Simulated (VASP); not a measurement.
# Interstitial C in a supercell of ZrN, part 4 of 6

Wanted: what interstitial C costs in ZrN and how the lattice relaxes round it. The start is a cell from a database of measured crystal structures.

VASP 6.6.1, plane waves and PAW; the level of theory is named at each step.

Still holding for the runs below: The k-mesh is coarse for a metal.

So far. Step 5 (Relaxing the atoms): The run ended after 7 ionic steps, 0.024 eV below its first step, once the forces on the free atoms met EDIFFG = -0.03. Step 5 (Relaxing the atoms): Energy at zero smearing: -16.60768 eV.

The database entry behind the starting cell differs from later determinations by our own check (an axis about 0.5 % long against later determinations), so it need not match the best structure at ambient conditions.

**6. Reference Zr**

This step: PBE; plane waves and PAW (Zr_sv) (VASP 6.6.1).

System of this step: Zr. The structure is hexagonal, space group P6_3/mmc (No. 194). Conventional cell: a = 3.230 Å, b = 3.230 Å, c = 5.145 Å, α = 90.00°, β = 90.00°, γ = 120.00°. Zr has 12 Zr at 3.18 to 3.23 Å nearest.

Zr is not exchanged here; its energy serves the host's formation enthalpy.

File INCAR:

```
SYSTEM = Zr
PREC = Normal
ENCUT = 400
EDIFF = 1E-05
NELM = 120
ISMEAR = 1
SIGMA = 0.1
LREAL = Auto
ALGO = Fast
GGA = PE
NBANDS = 18
LORBIT = 11
LWAVE = .FALSE.
LCHARG = .FALSE.
KPAR = 4
IBRION = 2
NSW = 25
ISIF = 3
EDIFFG = -0.02
POTIM = 0.4
```

File POSCAR:

```
Zr
1.0
    3.2300000000      0.0000000000      0.0000000000
   -1.6150000000      2.7972620542      0.0000000000
    0.0000000000      0.0000000000      5.1453900000
Zr
2
Direct
    0.0000000000      0.0000000000      0.0000000000
    0.3333333333      0.6666666667      0.5000000000
```

File KPOINTS:

```
Automatic mesh
0
Gamma
9 9 5
0 0 0
```

The projector-augmented-wave data sets are Zr_sv (PBE family, release 64).

Started as:

```
> mpirun -np 4 vasp_std
```

The log of the run:

```text
[banner, memory and clock lines left out]
running    4 mpi-ranks, on    1 nodes
 distrk:  each k-point on    1 cores,    4 groups
 distr:  one band on    1 cores,    1 groups

 POSCAR found type information on POSCAR Zr
 POSCAR found :  1 types and       2 ions
 [... a notice as in an earlier step ...]

 LDA part: xc-table for (Slater+PW92), standard interpolation
 POSCAR, INCAR and KPOINTS ok, starting setup
 FFT: planning ... GRIDC
 FFT: planning ... GRID_SOFT
 FFT: planning ... GRID
 WAVECAR not read
 entering main loop
       N       E                     dE             d eps       ncg     rms          rms(c)
DAV:   1     0.188614013578E+03    0.18861E+03   -0.11933E+04  1296   0.111E+03
DAV:   2    -0.602728655904E+01   -0.19464E+03   -0.19192E+03  1548   0.344E+02
DAV:   3    -0.175073011430E+02   -0.11480E+02   -0.11360E+02  2292   0.618E+01
DAV:   4    -0.177457913528E+02   -0.23849E+00   -0.23816E+00  1528   0.890E+00
DAV:   5    -0.177539633261E+02   -0.81720E-02   -0.81670E-02  1946   0.113E+00    0.143E+01
RMM:   6    -0.171478600084E+02    0.60610E+00   -0.84888E-01  1329   0.684E+00    0.586E+00
RMM:   7    -0.170253236550E+02    0.12254E+00   -0.86581E-01  1368   0.568E+00    0.120E+00
RMM:   8    -0.170392857887E+02   -0.13962E-01   -0.10910E-01  1506   0.238E+00    0.715E-01
RMM:   9    -0.170422802514E+02   -0.29945E-02   -0.39931E-02  1586   0.130E+00    0.352E-01
RMM:  10    -0.170415575515E+02    0.72270E-03   -0.97075E-03  1439   0.875E-01    0.104E-01
RMM:  11    -0.170417142453E+02   -0.15669E-03   -0.28125E-03  1706   0.334E-01    0.415E-02
RMM:  12    -0.170417952741E+02   -0.81029E-04   -0.76840E-04  1760   0.152E-01    0.299E-02
RMM:  13    -0.170418338584E+02   -0.38584E-04   -0.25539E-04  1605   0.857E-02    0.200E-02
RMM:  14    -0.170418476618E+02   -0.13803E-04   -0.11615E-04  1339   0.559E-02    0.887E-03
RMM:  15    -0.170418548274E+02   -0.71656E-05   -0.54396E-05  1165   0.378E-02
   1 F= -.17041855E+02 E0= -.17041440E+02  d E =-.170419E+02
 curvature:   0.00 expect dE= 0.000E+00 dE for cont linesearch  0.000E+00
 trial: gam= 0.00000 g(F)=  0.412E-46 g(S)=  0.252E-02 ort = 0.000E+00 (trialstep = 0.100E+01)
 search vector abs. value=  0.252E-02
 bond charge predicted
       N       E                     dE             d eps       ncg     rms          rms(c)
DAV:   1    -0.170616243219E+02   -0.19777E-01   -0.72578E-01  1552   0.790E+00    0.118E+00
RMM:   2    -0.170447775612E+02    0.16847E-01   -0.38281E-02  1396   0.175E+00    0.403E-01
RMM:   3    -0.170416230171E+02    0.31545E-02   -0.24578E-02  1439   0.111E+00    0.285E-01
RMM:   4    -0.170425123345E+02   -0.88932E-03   -0.55518E-03  1562   0.444E-01    0.107E-01
RMM:   5    -0.170426813625E+02   -0.16903E-03   -0.31795E-03  1618   0.320E-01    0.100E-01
RMM:   6    -0.170427918198E+02   -0.11046E-03   -0.11220E-03  1735   0.150E-01    0.125E-01
RMM:   7    -0.170428343103E+02   -0.42491E-04   -0.40118E-04  1534   0.140E-01    0.303E-02
RMM:   8    -0.170428498803E+02   -0.15570E-04   -0.15590E-04  1412   0.623E-02    0.370E-02
RMM:   9    -0.170428548540E+02   -0.49737E-05   -0.48197E-05  1172   0.319E-02
   2 F= -.17042855E+02 E0= -.17042577E+02  d E =-.100003E-02
[...]
3 F= -.17042879E+02 E0= -.17042582E+02  d E =-.102433E-02
[...]
4 F= -.17043197E+02 E0= -.17042918E+02  d E =-.317582E-03
 trial-energy change:   -0.000318  1 .order   -0.000309   -0.000478   -0.000140
 step:   1.3757(harm=  1.3757)  dis= 0.00000  next Energy=   -17.043217 (dE=-0.338E-03)
 bond charge predicted
       N       E                     dE             d eps       ncg     rms          rms(c)
DAV:   1    -0.170435974531E+02   -0.40354E-03   -0.20765E-02  1516   0.128E+00    0.139E-01
RMM:   2    -0.170432705758E+02    0.32688E-03   -0.60122E-04  1393   0.212E-01    0.551E-02
RMM:   3    -0.170431969976E+02    0.73578E-04   -0.33251E-04  1453   0.135E-01    0.277E-02
WARNING in EDDRMM: call to ZHEGV failed, returncode =   6  3     11
RMM:   4    -0.170432123947E+02   -0.15397E-04   -0.94128E-05  1218   0.574E-02    0.991E-03
RMM:   5    -0.170432152611E+02   -0.28664E-05   -0.47227E-05  1070   0.356E-02
   5 F= -.17043215E+02 E0= -.17042945E+02  d E =-.336106E-03
 curvature:  -0.83 expect dE=-0.226E-05 dE for cont linesearch -0.170E-05
 trial: gam= 0.00000 g(F)=  0.561E-49 g(S)=  0.271E-05 ort =-0.349E-04 (trialstep = 0.105E+01)
 search vector abs. value=  0.271E-05
 reached required accuracy - stopping structural energy minimisation
```

The job ended after 14 s (4 MPI ranks of Intel Xeon Platinum 8488C (Sapphire Rapids), shared host; peak memory 0.56 GiB; 53 s of CPU time).

OUTCAR, selected parts (step 6):

```text
   k-points           NKPTS =     36   k-points in BZ     NKDIM =     36   number of bands    NBANDS=     18

   ENCUT  =  400.0 eV  29.40 Ry    5.42 a.u.   5.27  5.27  8.39*2*pi/ulx,y,z

   NELECT =      24.0000    total number of electrons

 E-fermi :   8.9824

 k-point     1 :       0.0000    0.0000    0.0000
  band No.  band energies     occupation
    ...
      6     -17.4178      2.00000
      7     -17.3971      2.00000
      8     -17.3971      2.00000
      9       3.3114      2.00000
     10       5.9321      2.00000
     11       9.8396     -0.00000
     12       9.8396     -0.00000
     13       9.8800     -0.00000
     14      10.0342     -0.00000
     15      10.5051     -0.00000
    ...

  Total        0.0083551      0.0083551     -0.0009644      0.0000000     -0.0000000      0.0000000
  in kB        0.2866115      0.2866115     -0.0330823      0.0000000     -0.0000000      0.0000000
  external PRESSURE =       0.1800469 kB  Pullay stress =       0.0000000 kB

 POSITION                                       TOTAL-FORCE (eV/Angst)
 -----------------------------------------------------------------------------------
      0.00000      0.00000      0.00000        -0.000000      0.000000      0.000000
     -0.00000      1.86122      2.59470         0.000000     -0.000000     -0.000000
 -----------------------------------------------------------------------------------
    total drift:                                0.000000     -0.000000     -0.000000

  FREE ENERGIE OF THE ION-ELECTRON SYSTEM (eV)
  ---------------------------------------------------
  free  energy   TOTEN  =       -17.0432152611 eV

  energy  without entropy=      -17.0424052615  energy(sigma->0) =      -17.04294526

[... 1 part as in an earlier step ...]

[... 15 further parts left out ...]
```

CONTCAR:

```
Zr
   1.00000000000000
     3.2237318193211704   -0.0000000000000000    0.0000000000000000
    -1.6118659096605852    2.7918336504967609    0.0000000000000000
     0.0000000000000000   -0.0000000000000000    5.1894093783187936
  Zr
     2
Direct
     0.0000000000000000    0.0000000000000000    0.0000000000000000
     0.3333333332999970    0.6666666667000030    0.5000000000000000
```

The run keeps the 24 symmetry operations of its start, so it cannot find a distortion of lower symmetry.

Step by step:

```tsv
step	energy less that of the first step (eV)	largest force (eV/Å)	pressure (GPa)	volume (Å³)
1	0.0000	0.0000	0.52	46.49
2	-0.0010	0.0000	-0.28	46.89
3	-0.0010	0.0000	-0.23	46.84
4	-0.0013	0.0000	-0.12	46.74
5	-0.0014	0.0000	0.02	46.71
```

```tsv
conventional cell, symmetrised	before	after	change
a (Å)	3.230	3.224	-0.2 %
b (Å)	3.230	3.224	-0.2 %
c (Å)	5.145	5.189	+0.9 %
volume (Å³/atom)	23.24	23.35	+0.5 %
```

Final coordinates:

```
Zr
1.0
     3.22373    0.00000    0.00000
    -1.61187    2.79183    0.00000
     0.00000    0.00000    5.18941
Zr
2
Direct
  0.00000 0.00000 0.00000
  0.33333 0.66667 0.50000
```

This step gave:

```
electronic cycles       : 41
electrons               : 24
free energy (TOTEN)     : -17.04 eV
energy at zero smearing : -17.04 eV
Fermi energy            : 8.982 eV
metallic                : yes
```

The run ended after 5 ionic steps, 0.001 eV below its first step, once forces and stress met EDIFFG = -0.02.

Energy at zero smearing: -17.04295 eV.

(Continued in part 5 of 6.)

[Lines on the potential files, build, host, timing and source positions are cut from VASP's logs without a mark.]

[Logs are printed without paths, hosts, clocks, repeated set-up lines and the standing remarks that a program may print on its own settings, such as how far it seeks lower states.]

[Hosts, paths, dates, database ids (printed as entryN), source tags and the programs' standing remarks are cut or masked in the printed files.]

[Runs that stopped without an error message from VASP are left out.]

[In band tables of VASP the shares of atoms and orbitals are scaled to a sum of 1 inside the atoms' spheres.]
